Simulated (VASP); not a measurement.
A run of VASP 6.6.1 is set up as follows.

The input INCAR:

```
PREC     = Accurate       # precision mode
ENCUT    = 600            # plane-wave cutoff, eV
EDIFF    = 1E-7           # SCF threshold, eV
ISMEAR   = -1             # smearing method
SIGMA    = 0.05           # smearing width, eV
LREAL    = F              # projectors in reciprocal space
LASPH    = T              # aspherical terms in the spheres
NELM     = 80             # most SCF steps
ALGO     = Normal         # electronic algorithm
ISIF     = 3              # what is computed and relaxed
LWAVE    = F              # write WAVECAR
LCHARG   = F              # write CHGCAR
GGA      = PE             # functional
IBRION   = 2              # ionic algorithm
NSW      = 40             # ionic steps
EDIFFG   = -0.01          # ionic threshold
PSTRESS  = 20
```

KPOINTS

```
regular mesh
0
Gamma
  7 7 7
```

File POSCAR:

```
LaSi3Ir
1.0
   -2.1390000000      2.1390000000      4.9150000000
    2.1390000000     -2.1390000000      4.9150000000
    2.1390000000      2.1390000000     -4.9150000000
Ir La Si
1 1 3
Direct
    0.6553000000      0.6553000000      0.0000000000
    0.0000000000      0.0000000000      0.0000000000
    0.4112000000      0.4112000000      0.0000000000
    0.2615000000      0.7615000000      0.5000000000
    0.7615000000      0.2615000000      0.5000000000
```

Potentials or basis: VASP PAW PBE potentials, release 64 (Ir, La, Si).

Command:

```bash
$ cat potpaw_PBE.64/Ir/POTCAR potpaw_PBE.64/La/POTCAR potpaw_PBE.64/Si/POTCAR > POTCAR
$ mpirun -np 1 vasp_std > vasp.out
```

(1) Predict the relaxed volume.

(2) Estimate the band gap on the k mesh.

(3) What does it give for the space group after relaxing (to 0.05 Å)?

Answers

(1) 17.99 Å³/atom.

(2) none (metal or under the smearing width).

(3) I4mm (No. 107).

Caveat: the cell is relaxed towards a set pressure, so the enthalpy falls and the energy may rise.

Run time: the PBE cell relaxation behind this (5 atoms in its input) took 11 min (wall time) on one MPI rank of Intel Xeon Platinum 8488C (Sapphire Rapids). The host was shared, so the time is rough.
